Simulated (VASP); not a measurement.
# TlBiPbS3 (P1) in VASP: notebook, part 2 of 2

VASP 6.6.1. Earlier steps stand in the parts before.

### 4 Single point, PBEsol

INCAR reads:

```
PREC = Accurate
ENCUT = 520
EDIFF = 1E-6
ISMEAR = -1
SIGMA = 0.05
LREAL = Auto
LASPH = T
NELM = 100
ALGO = Normal
ISIF = 2
LWAVE = F
LCHARG = F
GGA = PS
NBANDS = 138
```

KPOINTS reads:

```
regular mesh
0
Gamma
  2 1 1
```

POSCAR reads:

```
TlBiPbS3
1.0
    0.0000000000      0.0000000000    -13.5893050000
   -4.2374210000      6.0857420000      0.0000000000
    4.2374210000      6.0857420000    -13.5893050000
Tl Bi Pb S
4 4 4 12
Direct
    0.5008970849      0.4297790341      0.0162963993
    0.4306369655      0.4626617153      0.6031245109
   -0.1838007645     -0.1851097177      0.1734102405
    0.0517417344     -0.0131560450      0.4275837352
    0.8355351180      0.5246615895     -0.0128587560
    0.7879494395      0.4908751881      0.5322210917
    0.3655689064     -0.0896274510      0.0006161193
    0.3273701990      0.0375934955      0.5239978438
    0.2457407949      0.5905196755     -0.0759234275
    0.0647264162      0.4450754587      0.5955207414
    0.6216142618     -0.0639031459      0.0921823599
    0.7554835949      0.0363101369      0.4109483897
    0.3827478663      0.7547944897      0.1366826712
    0.9446687646      0.7272611451      0.2527508239
    0.0542125566      0.2966382389      0.2723310010
    0.2876318141      0.8628753026      0.7420234920
    0.9150567141      0.8568086851      0.7783411455
   -0.0339787946      0.2750461047      0.8550215190
    0.7581590140      0.3699105962      0.2277486539
    0.4490686280      0.3067675026      0.2713214141
    0.3713027960      0.7200484360      0.4478781702
    0.7646343903      0.2816555699      0.7203422144
    0.3240380402      0.2814800213      0.8779513184
    0.6128829634      0.7438487707      0.7336538904
```

Potentials or basis: VASP PAW PBE potentials, release 64 (Tl_d, Bi_d, Pb_d, S).

Started as:

```bash
$ cat potpaw_PBE.64/Tl_d/POTCAR potpaw_PBE.64/Bi_d/POTCAR potpaw_PBE.64/Pb_d/POTCAR potpaw_PBE.64/S/POTCAR > POTCAR
$ mpirun -np 1 vasp_std > vasp.out
```

OUTCAR:

```text
PREC = Accurate
   ENCUT = 520
   EDIFF = 1E-6
   ISMEAR = -1
   LREAL = Auto
   LASPH = T
   NELM = 100
   ISIF = 2
   GGA = PS

 ion  position               nearest neighbor table
   1  0.501  0.430  0.016-  22 2.81  13 2.85  15 3.16  20 3.29  24 3.44  10 3.64   4 3.66
   2  0.431  0.463  0.603-  23 3.05  19 3.16   9 3.40   3 3.40  21 3.46  18 3.46  16 3.46  14 3.47
                             6 3.92
   3  0.816  0.815  0.173-  14 2.91  21 3.00  16 3.14  19 3.18   2 3.40  12 3.69   5 3.71   9 3.78
                            11 3.85   8 4.00
   4  0.052  0.987  0.428-  24 2.97  15 3.01  13 3.24   1 3.66   7 3.74  11 4.14
   5  0.836  0.525  0.987-  18 2.38  20 2.57  19 2.83  17 2.98   3 3.71  11 3.71  10 3.85
   6  0.788  0.491  0.532-  14 2.76  15 2.78  24 2.80  22 2.80  23 2.97   9 3.83   2 3.92
   7  0.366  0.910  0.001-  13 2.42  24 2.69  14 2.97  22 3.25   4 3.74   9 3.74
   8  0.327  0.038  0.524-  21 2.64  20 2.84  17 2.87  16 2.95  19 3.24  11 4.00   3 4.00
   9  0.246  0.591  0.924-  23 2.47  16 2.76  24 2.82  14 2.97  19 3.38   2 3.40   7 3.74   3 3.78
                             6 3.83  12 4.08
  10  0.065  0.445  0.596-  22 2.69  18 2.90  21 2.91  20 3.03   1 3.64   5 3.85
  11  0.622  0.936  0.092-  17 2.61  18 2.91  13 2.93  21 2.94  20 3.44   5 3.71   3 3.85   8 4.00
                             4 4.14
  12  0.755  0.036  0.411-  15 2.85  14 2.94  16 2.99  19 3.41   3 3.69   9 4.08
  13  0.383  0.755  0.137-   7 2.42   1 2.85  11 2.93   4 3.24
  14  0.945  0.727  0.253-   6 2.76   3 2.91  12 2.94   9 2.97   7 2.97   2 3.47
  15  0.054  0.297  0.272-   6 2.78  12 2.85   4 3.01   1 3.16
  16  0.288  0.863  0.742-   9 2.76   8 2.95  12 2.99   3 3.14   2 3.46
  17  0.915  0.857  0.778-  11 2.61   8 2.87   5 2.98
  18  0.966  0.275  0.855-   5 2.38  10 2.90  11 2.91   2 3.46
  19  0.758  0.370  0.228-   5 2.83   2 3.16   3 3.18   8 3.24   9 3.38  12 3.41
  20  0.449  0.307  0.271-   5 2.57   8 2.84  10 3.03   1 3.29  11 3.44
  21  0.371  0.720  0.448-   8 2.64  10 2.91  11 2.94   3 3.00   2 3.46
  22  0.765  0.282  0.720-  10 2.69   6 2.80   1 2.81   7 3.25
  23  0.324  0.281  0.878-   9 2.47   6 2.97   2 3.05
  24  0.613  0.744  0.734-   7 2.69   6 2.80   9 2.82   4 2.97   1 3.44

  LATTYP: Found a base centered orthorhombic cell.
 ALAT       =     8.4748420000
 B/A-ratio  =     1.4361900788
 C/A-ratio  =     1.6034877110

  Lattice vectors:

 A1 = (  -4.2374210000,  -6.0857420000,   0.0000000000)
 A2 = (  -4.2374210000,   6.0857420000,   0.0000000000)
 A3 = (   0.0000000000,   0.0000000000, -13.5893050000)

Analysis of symmetry for initial positions (statically):
=====================================================================
 Subroutine PRICEL returns:
 Original cell was already a primitive cell.

 Routine SETGRP: Setting up the symmetry group for a
 base centered orthorhombic supercell.

 Subroutine GETGRP returns: Found  1 space group operations
 (whereof  1 operations were pure point group operations)
 out of a pool of  8 trial point group operations.

The static configuration has the point symmetry C_1 .

Analysis of symmetry for dynamics (positions and initial velocities):
=====================================================================
 Subroutine PRICEL returns:
 Original cell was already a primitive cell.

 Routine SETGRP: Setting up the symmetry group for a
 base centered orthorhombic supercell.

 Subroutine GETGRP returns: Found  1 space group operations
 (whereof  1 operations were pure point group operations)
 out of a pool of  8 trial point group operations.

The dynamic configuration has the point symmetry C_1 .

[... 131 lines left out ...]
 SYSTEM =  unknown system
   PREC   = accura    normal or accurate (medium, high low for compatibility)
   ISTART =      0    job   : 0-new  1-cont  2-samecut
   ICHARG =      2    charge: 1-file 2-atom 10-const
   ISPIN  =      1    spin polarized calculation?
   LNONCOLLINEAR =      F non collinear calculations
   LSORBIT =      F    spin-orbit coupling
   LASPH  =      T    aspherical Exc in radial PAW
   ENCUT  =  520.0 eV  38.22 Ry    6.18 a.u.  25.27 13.79 28.78*2*pi/ulx,y,z
   NELM   =    100;   NELMIN=  2; NELMDL= -5     # of ELM steps
   EDIFF  = 0.1E-05   stopping-criterion for ELM
   LREAL  =      T    real-space projection
   EDIFFG = 0.1E-04   stopping-criterion for IOM
   NSW    =      0    number of steps for IOM
   IBRION =     -1    ionic relax: 0-MD 1-quasi-New 2-CG
   NFREE  =      0    steps in history (QN), initial steepest desc. (CG)
   ISIF   =      2    stress and relaxation
   ISYM   =      2    0-nonsym 1-usesym 2-fastsym
   POTIM  = 0.5000    time-step for ionic-motion
   TEBEG  =    0.0;   TEEND  =   0.0 temperature during run
   PSTRESS=    0.0 pullay stress
   NELECT =     240.0000    total number of electrons
   NUPDOWN=      -1.0000    fix difference up-down
   EMIN   =  10.00;   EMAX   =-10.00  energy-range for DOS
   EFERMI =   0.00;   METHOD = LEGACY
   ISMEAR =    -1;   SIGMA  =   0.05  broadening in eV -4-tet -1-fermi 0-gaus
   EFERMI_NEDOS =   21; number of points for ismear=-14 and -15
   IALGO  =     38    algorithm
   IMIX   =      4    mixing-type and parameters
     AMIX     =   0.40;   BMIX     =  1.00
     AMIX_MAG =   1.60;   BMIX_MAG =  1.00
  volume/ion in A,a.u.               =      29.20       197.07
  Fermi-wavevector in a.u.,A,eV,Ry     =   1.145331  2.164362 17.847901  1.311784
  Thomas-Fermi vector in A             =   2.282020
   LORBIT       =      0    0 simple, 1 ext, 2 COOP (PROOUT), +10 PAW based schemes
   GGA     = PS    functional components
   LHFCALC =     F    Hartree Fock is set to
   AEXX    =    0.0000 exact exchange contribution
   IVDW    =     0    specifies the selected vdW correction
   LEPSILON=     F    determine dielectric tensor
   LRPA    =     F    only Hartree local field effects (RPA)
 non-spin polarized calculation
  energy-cutoff  :      520.00
  volume of cell :      700.88
 maximum number of plane-waves:     18876
 NGX is ok and might be reduce to   108
   NGX = 51   NGY = 27   NGZ = 57

 number of electron     239.9999992 magnetization

 Free energy of the ion-electron system (eV)
  ---------------------------------------------------
  ext. energy  EPLUGINS =         0.00000000
  ---------------------------------------------------
  free energy    TOTEN  =      -100.58378502 eV

  energy without entropy =     -100.58306705  energy(sigma->0) =     -100.58342604

 E-fermi :   4.6961     XC(G=0):  -9.2805

 val. band max:        4.3384880400   @ k =   0.0000   0.0000   0.0000
 cond. band min:       5.0706943439   @ k =   0.0000   0.0000   0.0000
 fundamental gap:      0.7322063038
 Fermi energy:         4.6961230850

 k-point     1 :       0.0000    0.0000    0.0000
  band No.  band energies     occupation
      1     -18.9360      2.00000
      2     -18.8907      2.00000
      3     -18.8844      2.00000
      4     -18.8771      2.00000
      5     -18.8523      2.00000
      6     -18.8457      2.00000
[... 124 lines left out ...]
    131       6.7590      0.00000
    132       6.8474      0.00000

 k-point     2 :       0.5000    0.0000    0.0000
  band No.  band energies     occupation
      1     -18.9358      2.00000
      2     -18.8905      2.00000
      3     -18.8843      2.00000
      4     -18.8770      2.00000
      5     -18.8517      2.00000
      6     -18.8459      2.00000
[... 124 lines left out ...]
    131       6.7094      0.00000
    132       6.7988      0.00000
 [bands above 132 left out]

------------------------ aborting loop because EDIFF is reached ----------------------------------------

  FORCE on cell =-STRESS in cart. coord.  units (eV):
  Direction    XX          YY          ZZ          XY          YZ          ZX
  --------------------------------------------------------------------------------------
  -------------------------------------------------------------------------------------
  Total      -11.2261831      1.1263652     -0.7747633      3.8094265     -2.0826461     -3.7056928
  in kB      -25.6625797      2.5748232     -1.7710762      8.7081878     -4.7608409     -8.4710570
  external PRESSURE =      -8.2862776 kB  Pullay stress =       0.0000000 kB

 VOLUME and BASIS-vectors are now :
 -----------------------------------------------------------------------------
  energy-cutoff  :      520.00
  volume of cell :      700.88
      direct lattice vectors                 reciprocal lattice vectors
     0.000000000  0.000000000-13.589305000    -0.117996300 -0.082159250 -0.073587281
    -4.237421000  6.085742000  0.000000000    -0.117996300  0.082159250  0.000000000
     4.237421000  6.085742000-13.589305000     0.117996300  0.082159250  0.000000000

 POSITION                                       TOTAL-FORCE (eV/Angst)
 -----------------------------------------------------------------------------------
     -1.75210      2.71470     -7.02830         0.515105      0.236292      0.262721
      0.59520      6.48610    -14.04810         0.181370     -0.253894      0.378654
     -2.71822      6.01454    -13.44811        -0.237483     -0.198854     -0.061055
     -2.36982      8.60784     -6.51370         0.149169      0.657274     -0.212657
      1.95972      9.20044    -24.76890         0.218563      1.525908     -1.159372
      0.17520      6.22630    -17.94020         1.261071     -0.874420     -0.224954
[... 16 lines left out ...]
      2.52750      7.05600    -16.33420        -0.140570     -2.183701     -0.690830
     -0.04320      8.99170    -18.29850        -0.165087      0.718177      0.005157
 -----------------------------------------------------------------------------------
    total drift:                               -0.002617     -0.019140      0.009036

  FREE ENERGIE OF THE ION-ELECTRON SYSTEM (eV)
  ---------------------------------------------------
  free  energy   TOTEN  =      -100.5837850229 eV

  energy  without entropy=     -100.5830670516  energy(sigma->0) =     -100.58342604
```

Run time: 22 min. Hardware: 1 thread of Oxide Virtual Turin-like, shared host; peak memory 1.3 GiB.

What came out:

```
Free energy            : -100.5838 eV
Pressure               : -0.8 GPa
Largest force          : 2.295 eV/Å
Band gap on the k mesh : 0.73 eV
```

Forces on the atoms (eV/Å):
```
Tl   0.515  0.236  0.263
Tl   0.181 -0.254  0.379
Tl  -0.237 -0.199 -0.061
Tl   0.149  0.657 -0.213
Bi   0.219  1.526 -1.159
Bi   1.261 -0.874 -0.225
Bi  -1.169 -0.035  0.808
Bi   0.877 -0.205 -0.171
Pb   0.232  1.534  0.218
Pb  -0.439 -0.572 -0.408
Pb  -0.082  0.835  0.618
Pb  -0.107 -0.077  0.168
S    0.479  0.491 -0.540
S   -0.244  0.855 -0.335
S    0.167  0.460 -0.077
S   -0.795 -0.195  0.719
S   -0.468 -0.447 -0.272
S    0.002 -2.214  0.185
S   -0.020 -0.205 -0.227
S    0.391  0.495  0.849
S   -0.712  0.344 -0.341
S    0.107 -0.691  0.508
S   -0.141 -2.184 -0.691
S   -0.165  0.718  0.005
```

Caveat: the k points lie up to 0.89 Å⁻¹ apart, too coarse for converged energies, forces and pressures; the atoms stand as in a frame of molecular dynamics; the PAW data sets were made with another functional, which shifts forces and pressure a little; spin-orbit coupling is left out, which moves the levels of the heavy elements. A k mesh can miss the band edges.

### 5 The runs side by side

```tsv
cell	gap on the mesh (eV)	pressure (GPa)	largest force (eV/Å)
as given, atomic positions A	0.52	-1.4	1.59
as given, atomic positions B	0.62	0.5	3.27
as given, atomic positions C	0.73	-0.8	2.29
```

Alike in all rows: task single point; level PBEsol; potentials or basis VASP PAW PBE potentials, release 64 (Tl_d, Bi_d, Pb_d, S); no spin polarisation; k mesh 2 × 1 × 1; cutoff (eV) 520; smearing fermi-dirac 0.05 eV.

Caveats: all runs use coarse meshes; the atoms stand as in a frame of molecular dynamics; the PAW data sets were made with another functional, which shifts forces and pressure a little; spin-orbit coupling is left out, which moves the levels of the heavy elements.

Total energies depend on the potentials used, so only differences within one code and one set of settings carry meaning.
